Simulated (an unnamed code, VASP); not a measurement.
# Cross-check of BaTiO3 between VASP and the unnamed code, part 2 of 3

Aim: how closely do two programs agree when they are given the same cell, functional and k mesh? The cell is taken from a series of runs on this material, whose earlier steps may have relaxed, scaled, displaced or heated it; both programs get it as it stands.

VASP 6.6.1 and the unnamed code.

So far: Starting point; VASP: zone-centre phonons, PBEsol.

### Step 2. VASP: zone-centre phonons, PBEsol (continued)

Level of this step: PBEsol, no spin polarisation; plane waves and PAW (O, Ti_sv, Ba_sv) (VASP).

From OUTCAR (step 2):

```text
ion  position               nearest neighbor table
   1  0.500  0.500  0.022-   4 1.86   4 2.13   5 2.79   5 2.79   5 2.79   5 2.79
   2  0.500  0.000  0.516-   4 1.97   4 1.97   5 2.76   5 2.76   5 2.85   5 2.85
   3  0.000  0.500  0.516-   4 1.97   4 1.97   5 2.76   5 2.76   5 2.85   5 2.85
   4  0.500  0.500  0.488-   1 1.86   2 1.97   3 1.97   2 1.97   3 1.97   1 2.13   5 3.40   5 3.40
                             5 3.40   5 3.40   5 3.46   5 3.46   5 3.46   5 3.46
   5  0.000  0.000  0.001-   2 2.76   3 2.76   3 2.76   2 2.76   1 2.79   1 2.79   1 2.79   1 2.79
                             2 2.85   3 2.85   3 2.85   2 2.85   4 3.40   4 3.40   4 3.40   4 3.40

  LATTYP: Found a simple tetragonal cell.
 ALAT       =     3.9419831475
 C/A-ratio  =     1.0126670580

 Subroutine GETGRP returns: Found  8 space group operations
 (whereof  8 operations were pure point group operations)

The static configuration has the point symmetry C_4v.

 Found     75 irreducible k-points:

   k-points           NKPTS =     75   k-points in BZ     NKDIM =     75   number of bands    NBANDS=     26

   dimension x,y,z NGX =    32 NGY =   32 NGZ =   32
   dimension x,y,z NGXF=    64 NGYF=   64 NGZF=   64

   ENCUT  =  600.0 eV  44.10 Ry    6.64 a.u.   7.87  7.87  7.97*2*pi/ulx,y,z

   NELECT =      40.0000    total number of electrons

 k-points in reciprocal lattice and weights: Automatic mesh
   0.00000000  0.00000000  0.00000000       0.002
   0.12500000  0.00000000  0.00000000       0.008
   0.25000000  0.00000000  0.00000000       0.008
   0.37500000  0.00000000  0.00000000       0.008
   0.50000000  0.00000000  0.00000000       0.004
   0.12500000  0.12500000  0.00000000       0.008
   0.25000000  0.12500000  0.00000000       0.016
   0.37500000  0.12500000  0.00000000       0.016
   0.50000000  0.12500000  0.00000000       0.008
[...]
2     0.00000     2.75592    -0.00000
    3     0.00000     0.00000     2.81704

 Eigenvectors and eigenvalues of the dynamical matrix
 ----------------------------------------------------

   1 f  =   15.432519 THz    96.965379 2PiTHz  514.773437 cm-1    63.823743 meV
             X         Y         Z           dx          dy          dz
      1.970992  1.970992  0.089289    -0.000000    0.000000    0.841260
      1.970992  0.000000  2.058199    -0.000000   -0.000000   -0.380740
      0.000000  1.970992  2.058199     0.000000    0.000000   -0.380740
      1.970992  1.970992  1.949352    -0.000000    0.000000   -0.048526
      0.000000  0.000000  0.004488    -0.000000   -0.000000    0.000466

   2 f  =   14.473030 THz    90.936728 2PiTHz  482.768308 cm-1    59.855615 meV
             X         Y         Z           dx          dy          dz
      1.970992  1.970992  0.089289     0.167669    0.418200    0.000000
      1.970992  0.000000  2.058199     0.177635   -0.693328    0.000000
      0.000000  1.970992  2.058199    -0.277977    0.443057   -0.000000
      1.970992  1.970992  1.949352    -0.039323   -0.098080    0.000000
      0.000000  0.000000  0.004488     0.000300    0.000747    0.000000

   3 f  =   14.473030 THz    90.936728 2PiTHz  482.768308 cm-1    59.855615 meV
             X         Y         Z           dx          dy          dz
      1.970992  1.970992  0.089289     0.418200   -0.167669    0.000000
      1.970992  0.000000  2.058199     0.443057    0.277977    0.000000
      0.000000  1.970992  2.058199    -0.693328   -0.177635   -0.000000
      1.970992  1.970992  1.949352    -0.098080    0.039323    0.000000
      0.000000  0.000000  0.004488     0.000747   -0.000300    0.000000

   4 f  =    8.899003 THz    55.914086 2PiTHz  296.838793 cm-1    36.803303 meV
             X         Y         Z           dx          dy          dz
      1.970992  1.970992  0.089289     0.000000    0.000000    0.000000
      1.970992  0.000000  2.058199    -0.000000    0.000000   -0.707107
      0.000000  1.970992  2.058199     0.000000   -0.000000    0.707107
      1.970992  1.970992  1.949352    -0.000000   -0.000000   -0.000000
      0.000000  0.000000  0.004488    -0.000000   -0.000000    0.000000

   5 f  =    8.896070 THz    55.895658 2PiTHz  296.740965 cm-1    36.791174 meV
             X         Y         Z           dx          dy          dz
      1.970992  1.970992  0.089289    -0.705549    0.217974   -0.000000
      1.970992  0.000000  2.058199     0.643525    0.005322   -0.000000
      0.000000  1.970992  2.058199    -0.017226   -0.198812    0.000000
      1.970992  1.970992  1.949352     0.020508   -0.006336   -0.000000
      0.000000  0.000000  0.004488     0.015167   -0.004686    0.000000

   6 f  =    8.896070 THz    55.895658 2PiTHz  296.740965 cm-1    36.791174 meV
             X         Y         Z           dx          dy          dz
      1.970992  1.970992  0.089289     0.217974    0.705549   -0.000000
      1.970992  0.000000  2.058199    -0.198812    0.017226    0.000000
      0.000000  1.970992  2.058199     0.005322   -0.643525   -0.000000
      1.970992  1.970992  1.949352    -0.006336   -0.020508    0.000000
      0.000000  0.000000  0.004488    -0.004686   -0.015167   -0.000000

   7 f  =    8.153812 THz    51.231913 2PiTHz  271.981901 cm-1    33.721443 meV
             X         Y         Z           dx          dy          dz
      1.970992  1.970992  0.089289     0.000000    0.000000   -0.328360
      1.970992  0.000000  2.058199     0.000000    0.000000   -0.410200
      0.000000  1.970992  2.058199     0.000000    0.000000   -0.410200
      1.970992  1.970992  1.949352     0.000000    0.000000    0.743958
      0.000000  0.000000  0.004488    -0.000000   -0.000000   -0.046665

   8 f  =    5.623417 THz    35.332974 2PiTHz  187.577016 cm-1    23.256575 meV
             X         Y         Z           dx          dy          dz
      1.970992  1.970992  0.089289     0.204024   -0.215421   -0.000000
      1.970992  0.000000  2.058199     0.228042   -0.227862   -0.000000
      0.000000  1.970992  2.058199     0.215807   -0.240780    0.000000
      1.970992  1.970992  1.949352     0.371160   -0.391892   -0.000000
      0.000000  0.000000  0.004488    -0.441462    0.466121    0.000000

   9 f  =    5.623417 THz    35.332974 2PiTHz  187.577016 cm-1    23.256575 meV
             X         Y         Z           dx          dy          dz
      1.970992  1.970992  0.089289     0.215421    0.204024   -0.000000
      1.970992  0.000000  2.058199     0.240780    0.215807   -0.000000
      0.000000  1.970992  2.058199     0.227862    0.228042   -0.000000
      1.970992  1.970992  1.949352     0.391892    0.371160   -0.000000
      0.000000  0.000000  0.004488    -0.466121   -0.441462    0.000000

  10 f  =    5.532881 THz    34.764118 2PiTHz  184.557052 cm-1    22.882148 meV
             X         Y         Z           dx          dy          dz
      1.970992  1.970992  0.089289     0.000000    0.000000    0.339557
      1.970992  0.000000  2.058199     0.000000    0.000000    0.343602
      0.000000  1.970992  2.058199     0.000000    0.000000    0.343602
      1.970992  1.970992  1.949352     0.000000    0.000000    0.488623
      0.000000  0.000000  0.004488    -0.000000   -0.000000   -0.640175

  11 f/i=    0.001821 THz     0.011443 2PiTHz    0.060749 cm-1     0.007532 meV
             X         Y         Z           dx          dy          dz
      1.970992  1.970992  0.089289    -0.192218    0.177091    0.000000
      1.970992  0.000000  2.058199    -0.191898    0.176631    0.000000
      0.000000  1.970992  2.058199    -0.191719    0.176796    0.000000
      1.970992  1.970992  1.949352    -0.335489    0.309087    0.000000
      0.000000  0.000000  0.004488    -0.563746    0.519381    0.000000

  12 f/i=    0.001821 THz     0.011443 2PiTHz    0.060749 cm-1     0.007532 meV
             X         Y         Z           dx          dy          dz
      1.970992  1.970992  0.089289    -0.177091   -0.192218   -0.000000
      1.970992  0.000000  2.058199    -0.176796   -0.191719   -0.000000
      0.000000  1.970992  2.058199    -0.176631   -0.191898   -0.000000
      1.970992  1.970992  1.949352    -0.309087   -0.335489   -0.000000
      0.000000  0.000000  0.004488    -0.519381   -0.563746   -0.000000

  13 f/i=    0.012794 THz     0.080387 2PiTHz    0.426762 cm-1     0.052912 meV
             X         Y         Z           dx          dy          dz
      1.970992  1.970992  0.089289    -0.000000   -0.000000    0.262987
      1.970992  0.000000  2.058199    -0.000000   -0.000000    0.262126
      0.000000  1.970992  2.058199    -0.000000   -0.000000    0.262126
      1.970992  1.970992  1.949352    -0.000000   -0.000000    0.453232
      0.000000  0.000000  0.004488    -0.000000   -0.000000    0.766811

  14 f/i=    2.227928 THz    13.998483 2PiTHz   74.315669 cm-1     9.213965 meV
             X         Y         Z           dx          dy          dz
      1.970992  1.970992  0.089289     0.301235    0.067819   -0.000000
      1.970992  0.000000  2.058199     0.365598    0.115232   -0.000000
      0.000000  1.970992  2.058199     0.511833    0.082310    0.000000
      1.970992  1.970992  1.949352    -0.682172   -0.153582   -0.000000
      0.000000  0.000000  0.004488     0.004741    0.001067   -0.000000

  15 f/i=    2.227928 THz    13.998483 2PiTHz   74.315669 cm-1     9.213965 meV
             X         Y         Z           dx          dy          dz
      1.970992  1.970992  0.089289    -0.067819    0.301235   -0.000000
      1.970992  0.000000  2.058199    -0.082310    0.511833   -0.000000
      0.000000  1.970992  2.058199    -0.115232    0.365598    0.000000
      1.970992  1.970992  1.949352     0.153582   -0.682172   -0.000000
      0.000000  0.000000  0.004488    -0.001067    0.004741   -0.000000

 MACROSCOPIC STATIC DIELECTRIC TENSOR IONIC CONTRIBUTION
 ------------------------------------------------------
           0.560471     0.000000     0.000000
           0.000000     0.560471     0.000000
           0.000000     0.000000    30.683514
 ------------------------------------------------------

 ELASTIC MODULI CONTR FROM IONIC RELAXATION (kBar)
 Direction    XX          YY          ZZ          XY          YZ          ZX
 --------------------------------------------------------------------------------
 XX         -52.4616     22.8173   -117.1649      0.0000      0.0000     -0.0000
 YY          22.8173    -52.4616   -117.1649      0.0000     -0.0000      0.0000
 ZZ        -117.1649   -117.1649  -1492.2642      0.0000     -0.0000      0.0000
 XY           0.0000      0.0000      0.0000      0.0000      0.0000      0.0000
 YZ           0.0000     -0.0000     -0.0000      0.0000     -7.2561      0.0000
 ZX          -0.0000      0.0000      0.0000      0.0000      0.0000     -4.5171
 --------------------------------------------------------------------------------

 PIEZOELECTRIC TENSOR IONIC CONTR  for field in x, y, z        (C/m^2)
          XX          YY          ZZ          XY          YZ          ZX
  --------------------------------------------------------------------------------
  x    -0.00000     0.00000    -0.00000     0.00000    -0.00000     0.01924
  y     0.00000    -0.00000    -0.00000     0.00000     0.03030     0.00000
  z    -0.36141    -0.36141    -5.84019     0.00000    -0.00000     0.00000
```

This run has no spin polarisation, so a moment on Ti, if there is one, isn't seen. The gap is read on the k-mesh alone, so it is an upper bound where the band edges lie off the mesh. The dielectric response converges more slowly with the mesh than energies do, so tensor and charges may still move on a finer one. With imaginary modes the cell is no minimum, so the ionic parts of its dielectric, piezoelectric and elastic tensors have no meaning. Harder data sets than Ba_sv exist (the GW ones), and pressures, volumes and forces can shift noticeably with them.

(Continued in part 3 of 3.)

[Lines on the potential files, build, host, timing and source positions are cut from VASP's logs without a mark.]

[Logs are printed without paths, hosts, clocks, repeated set-up lines and the standing remarks that a program may print on its own settings, such as how far it seeks lower states.]

[Hosts, paths, dates, database ids (printed as entryN), source tags and the programs' standing remarks are cut or masked in the printed files.]

[VASP runs that did not converge can be left out without a line of their own.]
